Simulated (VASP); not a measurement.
# ScAu2 (I4/mmm) in VASP: notebook

ScAu2 is run at these levels: PBEsol; tasks: single point, relaxation of cell and atoms.

Everything below comes from runs of VASP 6.6.1. Logs are shortened: lines on timing, memory, paths and dates and some standing lists are left out, and cuts for length are marked.

### 1 The cell of the first run

Symmetry: I4/mmm, No. 139, tetragonal system. The conventional cell has a = 3.508 Å, b = 3.508 Å, c = 8.694 Å, α = 90.00°, β = 90.00°, γ = 90.00°. Within 3.8 Å of Sc (site symmetry 4/mmm) lie 10 Au at 2.86 to 2.92 Å and 4 Sc at 3.51 Å. Within 3.7 Å of Au (site symmetry 4mm) lie 9 Au at 2.84 to 3.51 Å and 5 Sc at 2.86 to 2.92 Å.

### 2 Single point, PBEsol

INCAR

```
SYSTEM = ScAu2
ALGO     = Fast           ! electronic algorithm
EDIFF    = 1E-6           ! SCF threshold, eV
ENCUT    = 520            ! plane-wave cutoff, eV
GGA      = PS             ! functional
ISIF     = 2              ! what is computed and relaxed
ISMEAR   = 1              ! smearing method
LASPH    = .TRUE.         ! aspherical terms in the spheres
LCHARG   = .FALSE.        ! write CHGCAR
LREAL    = .FALSE.        ! projectors in reciprocal space
LWAVE    = .FALSE.        ! write WAVECAR
NBANDS   = 24             ! bands
NELM     = 60             ! most SCF steps
PREC     = Accurate       ! precision mode
SIGMA    = 0.2            ! smearing width, eV
```

KPOINTS

```
k-points
0
G
  12 12 12
  0 0 0
```

POSCAR

```
ScAu2
1.0
   -1.7538782874      1.7538782874      4.3472120306
    1.7538782874     -1.7538782874      4.3472120306
    1.7538782874      1.7538782874     -4.3472120306
Sc Au
1 2
Direct
    0.0000000000      0.0000000000      0.0000000000
    0.6636052289      0.6636052289      0.0000000000
    0.3363947711      0.3363947711      0.0000000000
```

Potentials or basis: VASP PAW PBE potentials, release 64 (Sc_sv, Au).

The run is started by

```
> cat potpaw_PBE.64/Sc_sv/POTCAR potpaw_PBE.64/Au/POTCAR > POTCAR
> mpirun -np 1 vasp_std > vasp.out
```

OUTCAR:

```text
SYSTEM = ScAu2
   EDIFF = 1E-6
   ENCUT = 520
   GGA = PS
   ISIF = 2
   ISMEAR = 1
   LASPH = .TRUE.
   LREAL = .FALSE.
   NELM = 60
   PREC = Accurate

 ion  position               nearest neighbor table
   1  0.000  0.000  0.000-   2 2.86   2 2.86   2 2.86   3 2.86   2 2.86   3 2.86   3 2.86   3 2.86
                             2 2.92   3 2.92
   2  0.664  0.664  0.000-   3 2.84   1 2.86   1 2.86   1 2.86   1 2.86   3 2.90   3 2.90   3 2.90
                             3 2.90   1 2.92
   3  0.336  0.336  0.000-   2 2.84   1 2.86   1 2.86   1 2.86   1 2.86   2 2.90   2 2.90   2 2.90
                             2 2.90   1 2.92

  LATTYP: Found a body centered tetragonal cell.
 ALAT       =     3.5077565748
 C/A-ratio  =     2.4786281134

  Lattice vectors:

 A1 = (  -1.7538782874,   1.7538782874,   4.3472120306)
 A2 = (   1.7538782874,  -1.7538782874,   4.3472120306)
 A3 = (   1.7538782874,   1.7538782874,  -4.3472120306)

Analysis of symmetry for initial positions (statically):
=====================================================================
 Subroutine PRICEL returns:
 Original cell was already a primitive cell.

 Routine SETGRP: Setting up the symmetry group for a
 body centered tetragonal supercell.

 Subroutine GETGRP returns: Found 16 space group operations
 (whereof 16 operations were pure point group operations)
 out of a pool of 16 trial point group operations.

The static configuration has the point symmetry D_4h.

Analysis of symmetry for dynamics (positions and initial velocities):
=====================================================================
 Subroutine PRICEL returns:
 Original cell was already a primitive cell.

 Routine SETGRP: Setting up the symmetry group for a
 body centered tetragonal supercell.

 Subroutine GETGRP returns: Found 16 space group operations
 (whereof 16 operations were pure point group operations)
 out of a pool of 16 trial point group operations.

The dynamic configuration has the point symmetry D_4h.

 Subroutine INISYM returns: Found 16 space group operations
 (whereof 16 operations are pure point group operations),
 and found     1 'primitive' translations

----------------------------------------------------------------------------------------

                                     Primitive cell

  volume of cell :      53.4896

  direct lattice vectors                    reciprocal lattice vectors
    -1.753878287  1.753878287  4.347212031     0.000000000  0.285082496  0.115016244
     1.753878287 -1.753878287  4.347212031     0.285082496  0.000000000  0.115016244
     1.753878287  1.753878287 -4.347212031     0.285082496  0.285082496  0.000000000

  length of vectors
     5.005040513  5.005040513  5.005040513     0.307409769  0.307409769  0.403167532

  position of ions in fractional coordinates (direct lattice)
     0.000000000  0.000000000  0.000000000
     0.663605229  0.663605229  0.000000000
     0.336394771  0.336394771  0.000000000

  ion indices of the primitive-cell ions
   primitive index   ion index
                 1           1
                 2           2
                 3           3

----------------------------------------------------------------------------------------

 KPOINTS: k-points

Automatic generation of k-mesh.
 Grid dimensions read from file:
 generate k-points for:   12   12   12

 Generating k-lattice:

  Cartesian coordinates                     Fractional coordinates (reciprocal lattice)
     0.000000000  0.023756875  0.009584687     0.083333333  0.000000000  0.000000000
     0.023756875  0.000000000  0.009584687     0.000000000  0.083333333  0.000000000
     0.023756875  0.023756875  0.000000000     0.000000000  0.000000000  0.083333333

  Length of vectors
     0.025617481  0.025617481  0.033597294

  Shift w.r.t. Gamma in fractional coordinates (k-lattice)
     0.000000000  0.000000000  0.000000000

 Subroutine IBZKPT returns following result:
 ===========================================

 Found    163 irreducible k-points:

 Following reciprocal coordinates:
            Coordinates               Weight
  0.000000  0.000000  0.000000      1.000000
  0.083333  0.000000 -0.000000      8.000000
  0.166667  0.000000 -0.000000      8.000000
  0.250000  0.000000  0.000000      8.000000
  0.333333  0.000000 -0.000000      8.000000
  0.416667  0.000000 -0.000000      8.000000
[... 16 lines left out ...]
  0.500000  0.166667 -0.000000     16.000000
 -0.416667  0.166667 -0.000000     16.000000
 [... further k-points ...]
   k-points           NKPTS =    163   k-points in BZ     NKDIM =    163   number of bands    NBANDS=     24
   number of dos      NEDOS =    301   number of ions     NIONS =      3
   total plane-waves  NPLWV =  64000
   dimension x,y,z NGX =    40 NGY =   40 NGZ =   40
   dimension x,y,z NGXF=    80 NGYF=   80 NGZF=   80
   ions per type =               1   2
   NGX,Y,Z   is equivalent  to a cutoff of  13.29, 13.29, 13.29 a.u.
   NGXF,Y,Z  is equivalent  to a cutoff of  26.57, 26.57, 26.57 a.u.
 SYSTEM =  ScAu2
   PREC   = accura    normal or accurate (medium, high low for compatibility)
   ISTART =      0    job   : 0-new  1-cont  2-samecut
   ICHARG =      2    charge: 1-file 2-atom 10-const
   ISPIN  =      1    spin polarized calculation?
   LNONCOLLINEAR =      F non collinear calculations
   LSORBIT =      F    spin-orbit coupling
   LASPH  =      T    aspherical Exc in radial PAW
   ENCUT  =  520.0 eV  38.22 Ry    6.18 a.u.   9.31  9.31  9.31*2*pi/ulx,y,z
   NELM   =     60;   NELMIN=  2; NELMDL= -5     # of ELM steps
   EDIFF  = 0.1E-05   stopping-criterion for ELM
   LREAL  =      F    real-space projection
   EDIFFG = 0.1E-04   stopping-criterion for IOM
   NSW    =      0    number of steps for IOM
   IBRION =     -1    ionic relax: 0-MD 1-quasi-New 2-CG
   NFREE  =      0    steps in history (QN), initial steepest desc. (CG)
   ISIF   =      2    stress and relaxation
   ISYM   =      2    0-nonsym 1-usesym 2-fastsym
   POTIM  = 0.5000    time-step for ionic-motion
   TEBEG  =    0.0;   TEEND  =   0.0 temperature during run
   PSTRESS=    0.0 pullay stress
   NELECT =      33.0000    total number of electrons
   NUPDOWN=      -1.0000    fix difference up-down
   EMIN   =  10.00;   EMAX   =-10.00  energy-range for DOS
   EFERMI =   0.00;   METHOD = LEGACY
   ISMEAR =     1;   SIGMA  =   0.20  broadening in eV -4-tet -1-fermi 0-gaus
   EFERMI_NEDOS =   21; number of points for ismear=-14 and -15
   IALGO  =     68    algorithm
   IMIX   =      4    mixing-type and parameters
     AMIX     =   0.40;   BMIX     =  1.00
     AMIX_MAG =   1.60;   BMIX_MAG =  1.00
  volume/ion in A,a.u.               =      17.83       120.32
  Fermi-wavevector in a.u.,A,eV,Ry     =   1.393658  2.633632 26.426363  1.942283
  Thomas-Fermi vector in A             =   2.517283
   LORBIT       =      0    0 simple, 1 ext, 2 COOP (PROOUT), +10 PAW based schemes
   GGA     = PS    functional components
   LHFCALC =     F    Hartree Fock is set to
   AEXX    =    0.0000 exact exchange contribution
   IVDW    =     0    specifies the selected vdW correction
   LEPSILON=     F    determine dielectric tensor
   LRPA    =     F    only Hartree local field effects (RPA)
 non-spin polarized calculation
 RMM-DIIS sequential band-by-band and
 Methfessel and Paxton  Order N= 1 SIGMA  =   0.20
  energy-cutoff  :      520.00
  volume of cell :       53.49
 maximum number of plane-waves:      1477
 NGX is ok and might be reduce to    40
   NGX = 19   NGY = 19   NGZ = 19

 number of electron      32.9999999 magnetization

 Free energy of the ion-electron system (eV)
  ---------------------------------------------------
  ext. energy  EPLUGINS =         0.00000000
  ---------------------------------------------------
  free energy    TOTEN  =       -17.00455099 eV

  energy without entropy =      -17.00435205  energy(sigma->0) =      -17.00448468

 E-fermi :   8.0360     XC(G=0): -12.2131

 val. band max:        8.0143363513   @ k =   0.4167   0.0833   0.0000
 cond. band min:       8.0449035067   @ k =  -0.3333   0.2500   0.0000
 fundamental gap:      0.0305671554
 Fermi energy:         8.0360189506

 k-point     1 :       0.0000    0.0000    0.0000
  band No.  band energies     occupation
      1     -41.4490      2.00000
      2     -20.1725      2.00000
      3     -20.1393      2.00000
      4     -20.1393      2.00000
      5      -0.8806      2.00000
      6       2.0822      2.00000
[... 16 lines left out ...]
     23      17.6822      0.00000
     24      18.0478      0.00000

 k-point     2 :       0.0833    0.0000   -0.0000
  band No.  band energies     occupation
      1     -41.4484      2.00000
      2     -20.1717      2.00000
      3     -20.1473      2.00000
      4     -20.1387      2.00000
      5      -0.7576      2.00000
      6       2.0956      2.00000
[... 16 lines left out ...]
     23      16.0363      0.00000
     24      17.4280      0.00000

 k-point     3 :       0.1667    0.0000   -0.0000
  band No.  band energies     occupation
      1     -41.4467      2.00000
      2     -20.1703      2.00000
      3     -20.1683      2.00000
      4     -20.1371      2.00000
      5      -0.4009      2.00000
      6       2.0894      2.00000
[... 16 lines left out ...]
     23      14.2239      0.00000
     24      16.4076      0.00000

 k-point     4 :       0.2500    0.0000    0.0000
  band No.  band energies     occupation
      1     -41.4444      2.00000
      2     -20.1990      2.00000
      3     -20.1661      2.00000
      4     -20.1350      2.00000
      5       0.1467      2.00000
      6       1.9843      2.00000
[... 16 lines left out ...]
     23      14.3630      0.00000
     24      16.0846      0.00000

 k-point     5 :       0.3333    0.0000   -0.0000
  band No.  band energies     occupation
      1     -41.4421      2.00000
      2     -20.2284      2.00000
      3     -20.1629      2.00000
      4     -20.1329      2.00000
      5       0.7838      2.00000
      6       1.7576      2.00000
[... 16 lines left out ...]
     23      14.4748      0.00000
     24      16.7650      0.00000

 k-point     6 :       0.4167    0.0000   -0.0000
  band No.  band energies     occupation
      1     -41.4404      2.00000
      2     -20.2498      2.00000
      3     -20.1606      2.00000
      4     -20.1313      2.00000
      5       1.2929      2.00000
      6       1.5739      2.00000
[... 16 lines left out ...]
     23      14.4977      0.00000
     24      17.8176      0.00000
[... 379 lines left out ...]
 k-point    21 :       0.3333    0.1667   -0.0000
  band No.  band energies     occupation
      1     -41.4399      2.00000
      2     -20.2246      2.00000
      3     -20.1623      2.00000
      4     -20.1604      2.00000
      5       1.2515      2.00000
      6       1.8245      2.00000
[... 16 lines left out ...]
     23      14.1991      0.00000
     24      15.6419      0.00000

 k-point    22 :       0.4167    0.1667   -0.0000
  band No.  band energies     occupation
      1     -41.4383      2.00000
      2     -20.2457      2.00000
      3     -20.1597      2.00000
      4     -20.1588      2.00000
      5       1.6548      2.00000
      6       1.7173      2.00000
[... 16 lines left out ...]
     23      14.2923      0.00000
     24      15.7713      0.00000

 k-point    23 :       0.5000    0.1667   -0.0000
  band No.  band energies     occupation
      1     -41.4377      2.00000
      2     -20.2534      2.00000
      3     -20.1585      2.00000
      4     -20.1581      2.00000
      5       1.6351      2.00000
      6       1.7664      2.00000
[... 16 lines left out ...]
     23      14.1587      0.00000
     24      16.0153      0.00000

 k-point    24 :      -0.4167    0.1667   -0.0000
  band No.  band energies     occupation
      1     -41.4384      2.00000
      2     -20.2458      2.00000
      3     -20.1594      2.00000
      4     -20.1583      2.00000
      5       1.3495      2.00000
      6       1.8188      2.00000
[... 16 lines left out ...]
     23      13.9338      0.00000
     24      15.8533      0.00000

 [... further k-points ...]

------------------------ aborting loop because EDIFF is reached ----------------------------------------

  FORCE on cell =-STRESS in cart. coord.  units (eV):
  Direction    XX          YY          ZZ          XY          YZ          ZX
  --------------------------------------------------------------------------------------
  -------------------------------------------------------------------------------------
  Total       -0.0168329     -0.0168329     -0.0194810      0.0000000      0.0000000     -0.0000000
  in kB       -0.5041958     -0.5041958     -0.5835150      0.0000000      0.0000000     -0.0000000
  external PRESSURE =      -0.5306355 kB  Pullay stress =       0.0000000 kB

 VOLUME and BASIS-vectors are now :
 -----------------------------------------------------------------------------
  energy-cutoff  :      520.00
  volume of cell :       53.49
      direct lattice vectors                 reciprocal lattice vectors
    -1.753878287  1.753878287  4.347212031     0.000000000  0.285082496  0.115016244
     1.753878287 -1.753878287  4.347212031     0.285082496  0.000000000  0.115016244
     1.753878287  1.753878287 -4.347212031     0.285082496  0.285082496  0.000000000

 POSITION                                       TOTAL-FORCE (eV/Angst)
 -----------------------------------------------------------------------------------
      0.00000      0.00000      0.00000         0.000000      0.000000     -0.000000
      0.00000      0.00000      5.76967        -0.000000     -0.000000      0.007096
      0.00000      0.00000      2.92476        -0.000000     -0.000000     -0.007096
 -----------------------------------------------------------------------------------
    total drift:                                0.000000      0.000000     -0.000000

  FREE ENERGIE OF THE ION-ELECTRON SYSTEM (eV)
  ---------------------------------------------------
  free  energy   TOTEN  =       -17.0045509901 eV

  energy  without entropy=      -17.0043520469  energy(sigma->0) =      -17.00448468
```

Run time: 4 min. Hardware: 1 thread of AMD EPYC 9R45 (Zen 5), shared host; peak memory 0.36 GiB.

Results:

- Free energy: -17.0046 eV
- Pressure: -0.1 GPa
- Largest force: 0.007 eV/Å
- Band gap on the k mesh: zero (an odd number of electrons rules out a gap without spin polarisation)

Forces in eV/Å, atoms in the order of the input:
```
Sc   0.000  0.000  0.000
Au   0.000  0.000  0.007
Au   0.000  0.000 -0.007
```

Caveat: the PAW data sets were made with another functional, which shifts forces and pressure a little; spin-orbit coupling is left out, which moves the levels of the heavy elements.

### 3 Relaxation of cell and atoms, PBEsol

INCAR

```
SYSTEM = ScAu2
PREC = Accurate ; ENCUT = 600
EDIFF = 1E-7 ; ISMEAR = 1
SIGMA = 0.2 ; LREAL = .FALSE.
LASPH = .TRUE. ; NELM = 100
ALGO = Fast ; ISIF = 3
LWAVE = .FALSE. ; LCHARG = .FALSE.
GGA = PS ; IBRION = 2
NSW = 80 ; EDIFFG = -0.001
```

KPOINTS

```
Automatic mesh
0
G
  12 12 12
  0 0 0
```

POSCAR

```
ScAu2
1.0
   -1.7540847242      1.7540847242      4.3463936406
    1.7540847242     -1.7540847242      4.3463936406
    1.7540847242      1.7540847242     -4.3463936406
Sc Au
1 2
Direct
    0.0000000000      0.0000000000      0.0000000000
    0.6636313723      0.6636313723      0.0000000000
    0.3363686277      0.3363686277      0.0000000000
```

Potentials or basis: VASP PAW PBE potentials, release 64 (Sc_sv, Au).

The run is started by

```
> cat potpaw_PBE.64/Sc_sv/POTCAR potpaw_PBE.64/Au/POTCAR > POTCAR
> mpirun -np 1 vasp_std > vasp.out
```

OUTCAR:

```text
SYSTEM = ScAu2
   PREC = Accurate
   ENCUT = 600
   EDIFF = 1E-7
   ISMEAR = 1
   LREAL = .FALSE.
   LASPH = .TRUE.
   NELM = 100
   ISIF = 3
   GGA = PS
   IBRION = 2
   NSW = 80
   EDIFFG = -0.001

 ion  position               nearest neighbor table
   1  0.000  0.000  0.000-   2 2.86   2 2.86   2 2.86   3 2.86   2 2.86   3 2.86   3 2.86   3 2.86
                             2 2.92   3 2.92
   2  0.664  0.664  0.000-   3 2.84   1 2.86   1 2.86   1 2.86   1 2.86   3 2.90   3 2.90   3 2.90
                             3 2.90   1 2.92
   3  0.336  0.336  0.000-   2 2.84   1 2.86   1 2.86   1 2.86   1 2.86   2 2.90   2 2.90   2 2.90
                             2 2.90   1 2.92

  LATTYP: Found a body centered tetragonal cell.
 ALAT       =     3.5081694484
 C/A-ratio  =     2.4778698432

  Lattice vectors:

 A1 = (  -1.7540847242,   1.7540847242,   4.3463936406)
[... 409 lines left out ...]
  free energy    TOTEN  =       -17.00461101 eV

  energy without entropy =      -17.00440943  energy(sigma->0) =      -17.00454382

 E-fermi :   8.0320     XC(G=0): -12.2114

 val. band max:        8.0106725387   @ k =   0.4167   0.0833  -0.0000
 cond. band min:       8.0406552570   @ k =  -0.3333   0.2500   0.0000
 fundamental gap:      0.0299827183
 Fermi energy:         8.0319933985

 k-point     1 :       0.0000    0.0000    0.0000
  band No.  band energies     occupation
      1     -41.4541      2.00000
      2     -20.1779      2.00000
      3     -20.1448      2.00000
      4     -20.1448      2.00000
      5      -0.8824      2.00000
      6       2.0792      2.00000
[... 541 lines left out ...]
     19       9.9806     -0.00000
     20      10.4777     -0.00000

 [... further k-points ...]

------------------------ aborting loop because EDIFF is reached ----------------------------------------

  FORCE on cell =-STRESS in cart. coord.  units (eV):
  Direction    XX          YY          ZZ          XY          YZ          ZX
  --------------------------------------------------------------------------------------
  -------------------------------------------------------------------------------------
  Total        0.0003243      0.0003243      0.0023912      0.0000000      0.0000000     -0.0000000
  in kB        0.0097107      0.0097107      0.0716009      0.0000000      0.0000000     -0.0000000
  external PRESSURE =       0.0303408 kB  Pullay stress =       0.0000000 kB
[... 18 lines left out ...]
  FREE ENERGIE OF THE ION-ELECTRON SYSTEM (eV)
  ---------------------------------------------------
  free  energy   TOTEN  =       -17.0046110094 eV

  energy  without entropy=      -17.0044094291  energy(sigma->0) =      -17.00454382

 reached required accuracy - stopping structural energy minimisation
```

CONTCAR:

```text
ScAu2
   1.00000000000000
    -1.7541652712279372    1.7541652712279372    4.3471211813026569
     1.7541652712279372   -1.7541652712279372    4.3471211813026569
     1.7541652712279372    1.7541652712279372   -4.3471211813026569
  Sc              Au
     1     2
Direct
     0.0000000000000000    0.0000000000000000    0.0000000000000000
     0.6636567897954910    0.6636567897954910    0.0000000000000000
     0.3363432102045090    0.3363432102045090    1.0000000000000000

  0.00000000E+00  0.00000000E+00  0.00000000E+00
  0.00000000E+00  0.00000000E+00  0.00000000E+00
  0.00000000E+00  0.00000000E+00  0.00000000E+00
```

Wall time 12 min (1 thread of AMD EPYC 9R45 (Zen 5), shared host); peak memory 0.38 GiB.

Results:

- Free energy: -17.0046 eV
- Relaxed volume: 17.84 Å³/atom
- Relaxed cell: a = 5.005 Å, b = 5.005 Å, c = 5.005 Å, α = 138.97°, β = 138.97°, γ = 59.42°
- Space group after relaxing (to 0.1 Å): I4/mmm (No. 139)
- Energy gained by relaxing: 0.0 meV/atom
- Ionic steps: 7
- Pressure after relaxing: 0.0 GPa
- Band gap on the k mesh: zero (an odd number of electrons rules out a gap without spin polarisation)

Final structure:
```xyz
3
Lattice="-1.7542 1.7542 4.3471 1.7542 -1.7542 4.3471 1.7542 1.7542 -4.3471" Properties=species:S:1:pos:R:3 pbc="T T T"
Sc    0.0000    0.0000    0.0000
Au    0.0000    0.0000    5.7700
Au    1.7542    1.7542   -1.4229
```

Caveat: the PAW data sets were made with another functional, which shifts forces and pressure a little; spin-orbit coupling is left out, which moves the levels of the heavy elements.

The gap in the log of VASP goes by the Fermi energy; the results here count the filled bands.